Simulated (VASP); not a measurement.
# SnTe: cell size against the level of theory, part 2 of 2

Aim: relax SnTe at several levels and hold each cell against experiment. LASPH is on for some levels and off for others; the table marks which. The start is a cell from a database of measured crystal structures.

VASP 6.6.1, plane waves and PAW; the level of theory is named at each step.

So far. Step 2 (Relaxation with PBE): It ends with forces that vanish by symmetry and a pressure of -0.02 GPa. The volume lies +4.3 % from that of the database's start. The conventional cell has a = 6.410 Å. Step 3 (Relaxation with LDA): It ends at 30.41 Å³/atom, -3.6 % from the start, with 0.00 GPa left. The conventional cell has a = 6.243 Å.

## 4. Relaxation with r2SCAN

This step: r2SCAN; plane waves and PAW (Sn_d, Te) (VASP 6.6.1).

r2SCAN adds the kinetic-energy density, costs more than a GGA and is run with LASPH.

Input file INCAR:

```
SYSTEM = SnTe
PREC = Accurate
ENCUT = 520
EDIFF = 1E-06
NELM = 100
ISMEAR = -1
SIGMA = 0.05
LREAL = .FALSE.
ALGO = Normal
METAGGA = R2SCAN
LASPH = .TRUE.
NBANDS = 16
LORBIT = 11
LWAVE = .FALSE.
LCHARG = .FALSE.
KPAR = 2
IBRION = 2
NSW = 60
ISIF = 3
EDIFFG = -0.01
```

Input file POSCAR:

```
SnTe
1.0
    0.0000000000      3.1600000000      3.1600000000
    3.1600000000      0.0000000000      3.1600000000
    3.1600000000      3.1600000000      0.0000000000
Sn Te
1 1
Direct
    0.0000000000      0.0000000000      0.0000000000
    0.5000000000      0.5000000000      0.5000000000
```

Input file KPOINTS:

```
Automatic mesh
0
Gamma
6 6 6
0 0 0
```

Potentials, in the order of the species: Sn_d and Te (PBE family, release 64).

The run is started by

```console
> mpirun -np 2 vasp_std
```

What it wrote:

```text
[banner, memory and clock lines left out]
running    2 mpi-ranks, on    1 nodes
[...]
[... a notice as in an earlier step ...]

 LDA part: xc-table for (None), standard interpolation
 POSCAR, INCAR and KPOINTS ok, starting setup
[...]
entering main loop
       N       E                     dE             d eps       ncg     rms          rms(c)
DAV:   1     0.880813853589E+02    0.88081E+02   -0.98279E+03   512   0.149E+03
DAV:   2    -0.422275082806E+02   -0.13031E+03   -0.12739E+03   552   0.379E+02
DAV:   3    -0.534455738170E+02   -0.11218E+02   -0.11185E+02   672   0.929E+01
DAV:   4    -0.537603101483E+02   -0.31474E+00   -0.31471E+00   608   0.172E+01
[...]
DAV:  10    -0.506779669453E+02   -0.85052E-04   -0.14490E-04   664   0.109E-01    0.499E-02
DAV:  11    -0.506779854320E+02   -0.18487E-04   -0.37295E-05   656   0.508E-02    0.263E-02
DAV:  12    -0.506779856988E+02   -0.26680E-06   -0.36137E-06   640   0.289E-02
   1 F= -.50677986E+02 E0= -.50676605E+02  d E =-.506780E+02
[...]
DAV:   6    -0.506835837465E+02    0.23415E-04   -0.92808E-05   608   0.809E-02    0.202E-02
DAV:   7    -0.506835844922E+02   -0.74566E-06   -0.75227E-06   648   0.324E-02
   2 F= -.50683584E+02 E0= -.50682727E+02  d E =-.559879E-02
 trial-energy change:   -0.005599  1 .order   -0.005959   -0.017136    0.005218
 step:   0.7484(harm=  0.7666)  dis= 0.00000  next Energy=   -50.684247 (dE=-0.626E-02)
[...]
N       E                     dE             d eps       ncg     rms          rms(c)
DAV:   1    -0.506959679639E+02   -0.12384E-01   -0.26653E-01   632   0.758E+00    0.652E-01
DAV:   2    -0.506866134976E+02    0.93545E-02   -0.16147E-02   640   0.191E+00    0.279E-01
DAV:   3    -0.506843023474E+02    0.23112E-02   -0.67745E-03   664   0.121E+00    0.538E-02
DAV:   4    -0.506842516258E+02    0.50722E-04   -0.21882E-04   520   0.142E-01    0.282E-02
DAV:   5    -0.506842429080E+02    0.87177E-05   -0.27722E-05   688   0.446E-02    0.166E-02
DAV:   6    -0.506842444999E+02   -0.15918E-05   -0.60910E-06   600   0.196E-02    0.417E-03
DAV:   7    -0.506842438252E+02    0.67466E-06   -0.35928E-07   304   0.718E-03
   3 F= -.50684244E+02 E0= -.50683258E+02  d E =-.625813E-02
[...]
reached required accuracy - stopping structural energy minimisation
```

Run time: 41 s. Hardware: 2 MPI ranks of Intel Xeon 6975P-C (Granite Rapids), shared host; peak memory 0.44 GiB.

Parts of OUTCAR (step 4):

```text
  Total        0.0037954      0.0037954      0.0037954      0.0000000      0.0000000      0.0000000
  in kB        0.0938598      0.0938598      0.0938598      0.0000000      0.0000000      0.0000000
  external PRESSURE =       0.0938598 kB  Pullay stress =       0.0000000 kB

 POSITION                                       TOTAL-FORCE (eV/Angst)
 -----------------------------------------------------------------------------------
      0.00000      0.00000      0.00000        -0.000000      0.000000     -0.000000
      3.18776      3.18776      3.18776         0.000000      0.000000      0.000000
 -----------------------------------------------------------------------------------
    total drift:                               -0.000000      0.000000      0.000000

  FREE ENERGIE OF THE ION-ELECTRON SYSTEM (eV)
  ---------------------------------------------------
  free  energy   TOTEN  =       -50.6842438252 eV

  energy  without entropy=      -50.6822728637  energy(sigma->0) =      -50.68325834

[... 2 parts as in an earlier step ...]

[... 2 further parts left out ...]
[key lines of the parts left out:]
E-fermi :   6.6460
```

The PAW data sets were made with PBE, which is usual practice but a small mismatch for other functionals.

Step by step:

```csv
step,energy less that of the first step (eV),largest force (eV/Å),pressure (GPa),volume (Å³)
1,0.0000,0.0000,1.24,63.11
2,-0.0056,0.0000,-0.36,65.36
3,-0.0063,0.0000,0.01,64.79
```

```csv
"conventional cell, symmetrised",before,after,change
a (Å),6.320,6.376,+0.9 %
b (Å),6.320,6.376,+0.9 %
c (Å),6.320,6.376,+0.9 %
volume (Å³/atom),31.55,32.39,+2.7 %
```

Final coordinates:

```
Sn Te
1.0
     0.00000    3.18776    3.18776
     3.18776    0.00000    3.18776
     3.18776    3.18776    0.00000
Sn Te
1 1
Direct
  0.00000 0.00000 0.00000
  0.50000 0.50000 0.50000
```

It ends at 32.39 Å³/atom, +2.7 % from the start, with 0.01 GPa left. The conventional cell has a = 6.376 Å.

## 5. Relaxation with PBE + D3(BJ)

This step: PBE with D3(BJ); plane waves and PAW (Sn_d, Te) (VASP 6.6.1).

A dispersion term adds the long-range attraction that semilocal functionals lack. D3 with Becke-Johnson damping keeps a finite attraction at short range.

INCAR: that of step 4 with these lines changed.

```diff
@@ -9,4 +9,4 @@
 ALGO = Normal
-METAGGA = R2SCAN
-LASPH = .TRUE.
+GGA = PE
+IVDW = 12
 NBANDS = 16
```

POSCAR is that of step 4.

KPOINTS is that of step 4.

The run is started by

```console
> mpirun -np 2 vasp_std
```

What it wrote:

```text
[... set-up lines as in an earlier step ...]
 entering main loop
       N       E                     dE             d eps       ncg     rms          rms(c)
[... 12 cycles as in an earlier step ...]
   1 F= -.83452896E+01 E0= -.83440914E+01  d E =-.834529E+01
[...]
N       E                     dE             d eps       ncg     rms          rms(c)
DAV:   1    -0.755570362733E+01   -0.50295E-02   -0.25256E-01   616   0.733E+00    0.648E-01
DAV:   2    -0.754623183471E+01    0.94718E-02   -0.15511E-02   648   0.192E+00    0.264E-01
DAV:   3    -0.754393124514E+01    0.23006E-02   -0.64124E-03   656   0.113E+00    0.532E-02
DAV:   4    -0.754387669382E+01    0.54551E-04   -0.19526E-04   600   0.127E-01    0.532E-02
DAV:   5    -0.754385194430E+01    0.24750E-04   -0.24909E-05   696   0.362E-02    0.112E-02
DAV:   6    -0.754385183868E+01    0.10562E-06   -0.33148E-06   608   0.276E-02
   2 F= -.83455063E+01 E0= -.83443819E+01  d E =-.216749E-03
 trial-energy change:   -0.000217  1 .order   -0.000285   -0.000992    0.000422
 step:   0.6344(harm=  0.7017)  dis= 0.00000  next Energy=    -8.345587 (dE=-0.297E-03)
[...]
N       E                     dE             d eps       ncg     rms          rms(c)
DAV:   1    -0.754808459978E+01   -0.42327E-02   -0.34161E-02   616   0.274E+00    0.235E-01
DAV:   2    -0.754683375685E+01    0.12508E-02   -0.20463E-03   648   0.695E-01    0.973E-02
DAV:   3    -0.754652143664E+01    0.31232E-03   -0.86264E-04   656   0.414E-01    0.191E-02
DAV:   4    -0.754650975701E+01    0.11680E-04   -0.26295E-05   600   0.465E-02    0.192E-02
DAV:   5    -0.754650236382E+01    0.73932E-05   -0.33675E-06   640   0.133E-02    0.411E-03
DAV:   6    -0.754650208955E+01    0.27427E-06   -0.41855E-07   296   0.102E-02
   3 F= -.83455740E+01 E0= -.83444209E+01  d E =-.284424E-03
[...]
reached required accuracy - stopping structural energy minimisation
```

Wall time 11 s (2 MPI ranks); peak memory 0.41 GiB; 21 s of CPU time.

Parts of OUTCAR (step 5):

```text
 Edisp (eV)   -0.80165

 Edisp (eV)   -0.79907

  Total      -0.00483    -0.00483    -0.00483    -0.00000     0.00000    -0.00000
  in kB      -0.12330    -0.12330    -0.12330    -0.00000     0.00000    -0.00000
  external pressure =       -0.12 kB  Pullay stress =        0.00 kB

 POSITION                                       TOTAL-FORCE (eV/Angst)
 -----------------------------------------------------------------------------------
      0.00000      0.00000      0.00000        -0.000000     -0.000000     -0.000000
      3.15434      3.15434      3.15434         0.000000      0.000000      0.000000
 -----------------------------------------------------------------------------------
    total drift:                               -0.000000      0.000000      0.000000

  FREE ENERGIE OF THE ION-ELECTRON SYSTEM (eV)
  ---------------------------------------------------
  free  energy   TOTEN  =        -8.3455740246 eV

  energy  without entropy=       -8.3432678443  energy(sigma->0) =       -8.34442093

[... 2 parts as in an earlier step ...]

[... 2 further parts left out ...]
[key lines of the parts left out:]
E-fermi :   6.9688
```

Relaxation path:

```csv
step,energy less that of the first step (eV),largest force (eV/Å),pressure (GPa),volume (Å³)
1,0.0000,0.0000,-0.30,63.11
2,-0.0002,0.0000,0.13,62.58
3,-0.0003,0.0000,-0.01,62.77
```

```csv
"conventional cell, symmetrised",before,after,change
a (Å),6.320,6.309,-0.2 %
b (Å),6.320,6.309,-0.2 %
c (Å),6.320,6.309,-0.2 %
volume (Å³/atom),31.55,31.39,-0.5 %
```

Final coordinates:

```xyz
2
Lattice="0.0000 3.1543 3.1543 3.1543 0.0000 3.1543 3.1543 3.1543 0.0000" Properties=species:S:1:pos:R:3 pbc="T T T"
Sn    0.0000    0.0000    0.0000
Te    3.1543    3.1543    3.1543
```

It ends at 31.39 Å³/atom, -0.5 % from the start, with -0.01 GPa left. The conventional cell has a = 6.309 Å. Against plain PBE, the dispersion term moves a by -1.6 %.

## 6. The cells as a table

This step: relaxed cells at several levels; plane waves and PAW (VASP 6.6.1).

This step runs nothing: it gathers the runs above.

Lengths are those of the conventional cell; cost is the wall time of each run, as given at its step, times its ranks, without the set-up around it; LASPH differs between rows, which moves results and costs too. Results by level, by row:

```csv
level,volume (Å³/atom),change from the start (%),a (Å),cost (core minutes),LASPH
PBE,32.92,4.3,6.41,0.36,off
LDA,30.41,-3.6,6.243,0.32,off
r2SCAN,32.39,2.7,6.376,1.37,on
PBE + D3(BJ),31.39,-0.5,6.309,0.367,off
```

## 7. Results

| Item | Value |
| --- | --- |
| volume, PBE | 32.92 Å³/atom |
| volume, LDA | 30.41 Å³/atom |
| volume, r2SCAN | 32.39 Å³/atom |
| volume, PBE + D3(BJ) | 31.39 Å³/atom |

For SnTe the levels give volumes between 30.41 Å³/atom (LDA) and 32.92 Å³/atom (PBE), a spread of 8.3 %, while the cost of the finished runs spans a factor of 4.3. Against the volume of the start, a cell from experiment, PBE + D3(BJ) comes nearest (-0.5 %) and PBE lies farthest (+4.3 %); thermal expansion is in that cell alone. Within 2 % of it: PBE + D3(BJ). The costs hold the number of ionic steps as well as the price of the functional. Adding D3(BJ) to PBE changes the volume by -4.7 % (a by -1.6 %). Within 0.02 Å all end in space group Fm-3m; the runs can't lower the symmetry of the start. LASPH is on for some levels and off for others, so differences between them are not the functional's alone. Each is a single relaxation on the plane waves of the start cell, so larger changes of volume carry a basis-set error that was not tested here. Zero-point and thermal expansion are not included.

[Lines on the potential files, build, host, timing and source positions are cut from VASP's logs without a mark.]

[Logs are printed without paths, hosts, clocks, repeated set-up lines and the standing remarks that a program may print on its own settings, such as how far it seeks lower states.]

[Hosts, paths, dates, database ids (printed as entryN), source tags and the programs' standing remarks are cut or masked in the printed files.]

[A measured line is paired with the nearest computed mode of its activity, which favours agreement.]

[In band tables of VASP the shares of atoms and orbitals are scaled to a sum of 1 inside the atoms' spheres.]
